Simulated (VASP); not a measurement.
# Fe3RhN (Pm-3m) in VASP: single point with PBEsol

Aim: the single point of Fe3RhN with PBEsol.

Everything below comes from runs of VASP 6.6.1. Logs are shortened: lines on timing, memory, paths and dates and some standing lists are left out, and cuts for length are marked.

## Step 1: The cell of the first run

It takes space group Pm-3m (No. 221, cubic). Conventional cell: a = 3.839 Å, b = 3.839 Å, c = 3.839 Å, α = 90.00°, β = 90.00°, γ = 90.00°. Fe (site symmetry 4/mmm) has 2 N at 1.92 Å within 2.5 Å. Within 3.6 Å of Rh (site symmetry m-3m) lie 12 Fe at 2.71 Å and 8 N at 3.33 Å. Within 2.5 Å of N (site symmetry m-3m) lie 6 Fe at 1.92 Å.

## Step 2: Single point, PBEsol, collinear spin, ferromagnetic start

INCAR reads:

```
SYSTEM = Fe3RhN
PREC = Accurate
ENCUT = 520
EDIFF = 1E-7
ISMEAR = -1
SIGMA = 0.1
LREAL = .FALSE.
LASPH = .TRUE.
NELM = 150
ALGO = Normal
ISIF = 2
LWAVE = .FALSE.
LCHARG = .TRUE.
ISPIN = 2
MAGMOM = 2.8 2.8 2.8 0 0
LORBIT = 11
LMAXMIX = 4
GGA = PS
LELF = .TRUE.
LVHAR = .TRUE.
NBANDS = 34
```

KPOINTS reads:

```
regular mesh
0
G
  10 10 10
  0 0 0
```

POSCAR reads:

```
Fe3RhN
1.0
    3.8394358033      0.0000000000      0.0000000000
    0.0000000000      3.8394358033      0.0000000000
    0.0000000000      0.0000000000      3.8394358033
Fe Rh N
3 1 1
Direct
    0.0000000000      0.5000000000      0.5000000000
    0.5000000000      0.5000000000      0.0000000000
    0.5000000000      0.0000000000      0.5000000000
    0.0000000000      0.0000000000      0.0000000000
    0.5000000000      0.5000000000      0.5000000000
```

Potentials or basis: VASP PAW PBE potentials, release 64 (Fe, Rh_pv, N).

Run with:

```sh
$ cat potpaw_PBE.64/Fe/POTCAR potpaw_PBE.64/Rh_pv/POTCAR potpaw_PBE.64/N/POTCAR > POTCAR
$ mpirun -np 1 vasp_std > vasp.out
```

OUTCAR:

```text
SYSTEM = Fe3RhN
   PREC = Accurate
   ENCUT = 520
   EDIFF = 1E-7
   ISMEAR = -1
   LREAL = .FALSE.
   LASPH = .TRUE.
   NELM = 150
   ISIF = 2
   ISPIN = 2
   LORBIT = 11
   GGA = PS

 ion  position               nearest neighbor table
   1  0.000  0.500  0.500-   5 1.92   5 1.92   4 2.71   2 2.71   2 2.71   4 2.71   3 2.71   4 2.71
                             4 2.71   2 2.71   3 2.71   3 2.71   2 2.71   3 2.71
   2  0.500  0.500  0.000-   5 1.92   5 1.92   4 2.71   1 2.71   1 2.71   3 2.71   3 2.71   3 2.71
                             4 2.71   3 2.71   1 2.71   4 2.71   1 2.71   4 2.71
   3  0.500  0.000  0.500-   5 1.92   5 1.92   4 2.71   1 2.71   2 2.71   4 2.71   1 2.71   2 2.71
                             2 2.71   2 2.71   1 2.71   4 2.71   4 2.71   1 2.71
   4  0.000  0.000  0.000-   1 2.71   2 2.71   3 2.71   1 2.71   3 2.71   1 2.71   2 2.71   1 2.71
                             2 2.71   3 2.71   3 2.71   2 2.71
   5  0.500  0.500  0.500-   1 1.92   2 1.92   3 1.92   2 1.92   3 1.92   1 1.92

  LATTYP: Found a simple cubic cell.
 ALAT       =     3.8394358033

  Lattice vectors:

 A1 = (   3.8394358033,   0.0000000000,   0.0000000000)
 A2 = (   0.0000000000,   3.8394358033,   0.0000000000)
 A3 = (   0.0000000000,   0.0000000000,   3.8394358033)

Analysis of symmetry for initial positions (statically):
=====================================================================
 Subroutine PRICEL returns:
 Original cell was already a primitive cell.

 Routine SETGRP: Setting up the symmetry group for a
 simple cubic supercell.

 Subroutine GETGRP returns: Found 48 space group operations
 (whereof 48 operations were pure point group operations)
 out of a pool of 48 trial point group operations.

The static configuration has the point symmetry O_h .

Analysis of symmetry for dynamics (positions and initial velocities):
=====================================================================
 Subroutine PRICEL returns:
 Original cell was already a primitive cell.

 Routine SETGRP: Setting up the symmetry group for a
 simple cubic supercell.

 Subroutine GETGRP returns: Found 48 space group operations
 (whereof 48 operations were pure point group operations)
 out of a pool of 48 trial point group operations.

The dynamic configuration has the point symmetry O_h .

Analysis of structural, dynamic, and magnetic symmetry:
=====================================================================
 Subroutine PRICEL returns:
 Original cell was already a primitive cell.

 Routine SETGRP: Setting up the symmetry group for a
 simple cubic supercell.

 Subroutine GETGRP returns: Found 48 space group operations
 (whereof 48 operations were pure point group operations)
 out of a pool of 48 trial point group operations.

The overall configuration has the point symmetry O_h .

 Subroutine INISYM returns: Found 48 space group operations
 (whereof 48 operations are pure point group operations),
 and found     1 'primitive' translations

----------------------------------------------------------------------------------------

                                     Primitive cell

  volume of cell :      56.5981

  direct lattice vectors                    reciprocal lattice vectors
     3.839435803  0.000000000  0.000000000     0.260454934  0.000000000  0.000000000
     0.000000000  3.839435803  0.000000000     0.000000000  0.260454934  0.000000000
     0.000000000  0.000000000  3.839435803     0.000000000  0.000000000  0.260454934

  length of vectors
     3.839435803  3.839435803  3.839435803     0.260454934  0.260454934  0.260454934

  position of ions in fractional coordinates (direct lattice)
     0.000000000  0.500000000  0.500000000
     0.500000000  0.500000000  0.000000000
     0.500000000  0.000000000  0.500000000
     0.000000000  0.000000000  0.000000000
     0.500000000  0.500000000  0.500000000

  ion indices of the primitive-cell ions
   primitive index   ion index
                 1           1
                 2           2
                 3           3
                 4           4
                 5           5

----------------------------------------------------------------------------------------

 KPOINTS: regular mesh

[... 28 lines left out ...]
  0.400000  0.000000  0.000000      6.000000
  0.500000  0.000000  0.000000      3.000000
[... 16 lines left out ...]
  0.200000  0.100000  0.100000     24.000000
  0.300000  0.100000  0.100000     24.000000
 [... further k-points ...]
   k-points           NKPTS =     56   k-points in BZ     NKDIM =     56   number of bands    NBANDS=     34
   number of dos      NEDOS =    301   number of ions     NIONS =      5
   total plane-waves  NPLWV =  27000
   dimension x,y,z NGX =    30 NGY =   30 NGZ =   30
   dimension x,y,z NGXF=    60 NGYF=   60 NGZF=   60
   ions per type =               3   1   1
   NGX,Y,Z   is equivalent  to a cutoff of  12.99, 12.99, 12.99 a.u.
   NGXF,Y,Z  is equivalent  to a cutoff of  25.98, 25.98, 25.98 a.u.
 SYSTEM =  Fe3RhN
   PREC   = accura    normal or accurate (medium, high low for compatibility)
   ISTART =      0    job   : 0-new  1-cont  2-samecut
   ICHARG =      2    charge: 1-file 2-atom 10-const
   ISPIN  =      2    spin polarized calculation?
   LNONCOLLINEAR =      F non collinear calculations
   LSORBIT =      F    spin-orbit coupling
   LASPH  =      T    aspherical Exc in radial PAW
   ENCUT  =  520.0 eV  38.22 Ry    6.18 a.u.   7.14  7.14  7.14*2*pi/ulx,y,z
   NELM   =    150;   NELMIN=  2; NELMDL= -5     # of ELM steps
   EDIFF  = 0.1E-06   stopping-criterion for ELM
   LREAL  =      F    real-space projection
   EDIFFG = 0.1E-05   stopping-criterion for IOM
   NSW    =      0    number of steps for IOM
   IBRION =     -1    ionic relax: 0-MD 1-quasi-New 2-CG
   NFREE  =      0    steps in history (QN), initial steepest desc. (CG)
   ISIF   =      2    stress and relaxation
   ISYM   =      2    0-nonsym 1-usesym 2-fastsym
   POTIM  = 0.5000    time-step for ionic-motion
   TEBEG  =    0.0;   TEEND  =   0.0 temperature during run
   PSTRESS=    0.0 pullay stress
   NELECT =      44.0000    total number of electrons
   NUPDOWN=      -1.0000    fix difference up-down
   EMIN   =  10.00;   EMAX   =-10.00  energy-range for DOS
   EFERMI =   0.00;   METHOD = LEGACY
   ISMEAR =    -1;   SIGMA  =   0.10  broadening in eV -4-tet -1-fermi 0-gaus
   EFERMI_NEDOS =   21; number of points for ismear=-14 and -15
   IALGO  =     38    algorithm
   IMIX   =      4    mixing-type and parameters
     AMIX     =   0.40;   BMIX     =  1.00
     AMIX_MAG =   1.60;   BMIX_MAG =  1.00
  volume/ion in A,a.u.               =      11.32        76.39
  Fermi-wavevector in a.u.,A,eV,Ry     =   1.505307  2.844617 30.830096  2.265948
  Thomas-Fermi vector in A             =   2.616173
   LORBIT       =     11    0 simple, 1 ext, 2 COOP (PROOUT), +10 PAW based schemes
   GGA     = PS    functional components
   LHFCALC =     F    Hartree Fock is set to
   AEXX    =    0.0000 exact exchange contribution
   IVDW    =     0    specifies the selected vdW correction
   LEPSILON=     F    determine dielectric tensor
   LRPA    =     F    only Hartree local field effects (RPA)
 spin polarized calculation
  energy-cutoff  :      520.00
  volume of cell :       56.60
 maximum number of plane-waves:      1568
 NGX is ok and might be reduce to    30
   NGX = 15   NGY = 15   NGZ = 15

 number of electron      43.9999997 magnetization       8.4795380

 Free energy of the ion-electron system (eV)
  ---------------------------------------------------
  ext. energy  EPLUGINS =         0.00000000
  ---------------------------------------------------
  free energy    TOTEN  =       -44.03463795 eV

  energy without entropy =      -43.86918164  energy(sigma->0) =      -43.95190979

 E-fermi :   7.1532     XC(G=0): -13.1965

 val. band max:        7.1507358518   @ k =   0.4000   0.0000   0.0000
 cond. band min:       7.1559662194   @ k =   0.3000   0.0000   0.0000
 fundamental gap:      0.0052303676
 Fermi energy:         7.1532075703

 spin component 1

 k-point     1 :       0.0000    0.0000    0.0000
  band No.  band energies     occupation
      1     -39.0298      1.00000
      2     -39.0298      1.00000
      3     -39.0298      1.00000
      4     -10.0714      1.00000
      5       0.5017      1.00000
      6       2.1322      1.00000
[... 877 lines left out ...]
     33      17.4210      0.00000
     34      17.7109      0.00000

 [... further k-points ...]

 spin component 2

 k-point     1 :       0.0000    0.0000    0.0000
  band No.  band energies     occupation
      1     -38.2940      1.00000
      2     -38.2940      1.00000
      3     -38.2940      1.00000
      4      -9.8505      1.00000
      5       0.9989      1.00000
      6       2.4458      1.00000
[... 877 lines left out ...]
     33      18.0509      0.00000
     34      18.3519      0.00000

 [... further k-points ...]

------------------------ aborting loop because EDIFF is reached ----------------------------------------

  FORCE on cell =-STRESS in cart. coord.  units (eV):
  Direction    XX          YY          ZZ          XY          YZ          ZX
  --------------------------------------------------------------------------------------
  -------------------------------------------------------------------------------------
  Total       -3.3705575     -3.3705575     -3.3705575      0.0000000     -0.0000000      0.0000000
  in kB      -95.4135580    -95.4135580    -95.4135580      0.0000000     -0.0000000      0.0000000
  external PRESSURE =     -95.4135580 kB  Pullay stress =       0.0000000 kB

 VOLUME and BASIS-vectors are now :
 -----------------------------------------------------------------------------
  energy-cutoff  :      520.00
  volume of cell :       56.60
      direct lattice vectors                 reciprocal lattice vectors
     3.839435803  0.000000000  0.000000000     0.260454934  0.000000000  0.000000000
     0.000000000  3.839435803  0.000000000     0.000000000  0.260454934  0.000000000
     0.000000000  0.000000000  3.839435803     0.000000000  0.000000000  0.260454934

 POSITION                                       TOTAL-FORCE (eV/Angst)
 -----------------------------------------------------------------------------------
      0.00000      1.91972      1.91972         0.000000      0.000000      0.000000
      1.91972      1.91972      0.00000         0.000000      0.000000      0.000000
      1.91972      0.00000      1.91972         0.000000      0.000000      0.000000
      0.00000      0.00000      0.00000         0.000000      0.000000      0.000000
      1.91972      1.91972      1.91972         0.000000      0.000000      0.000000
 -----------------------------------------------------------------------------------
    total drift:                                0.000000      0.000000     -0.000000

  FREE ENERGIE OF THE ION-ELECTRON SYSTEM (eV)
  ---------------------------------------------------
  free  energy   TOTEN  =       -44.0346379455 eV

  energy  without entropy=      -43.8691816436  energy(sigma->0) =      -43.95190979

 total charge

# of ion       s       p       d       tot
------------------------------------------
    1        0.427   0.568   6.243   7.238
    2        0.427   0.568   6.243   7.238
    3        0.427   0.568   6.243   7.238
    4        0.364   6.236   7.143  13.743
    5        1.239   2.505   0.000   3.744
--------------------------------------------------
tot          2.884  10.444  25.872  39.201

 magnetization (x)

# of ion       s       p       d       tot
------------------------------------------
    1        0.010  -0.002   2.513   2.520
    2        0.010  -0.002   2.513   2.520
    3        0.010  -0.002   2.513   2.520
    4       -0.031  -0.023   0.939   0.885
    5       -0.001   0.016   0.000   0.015
--------------------------------------------------
tot         -0.002  -0.014   8.477   8.461
```

It took 3.7 min on 1 thread of Intel Xeon Platinum 8488C (Sapphire Rapids), shared host; peak memory 0.3 GiB.

What came out:

```
Free energy                                           : -44.0346 eV
Pressure                                              : -9.5 GPa
Net moment                                            : 8.48 μB per cell
Site moments                                          : Fe +2.52; Rh +0.89; N +0.01 μB
Valence electrons inside the program's atomic spheres : Fe 7.24; Rh 13.74; N 3.74
```

Caveat: the PAW data sets were made with another functional, which shifts forces and pressure a little; only a ferromagnetic start was run, and an antiferromagnetic order may lie lower in energy.
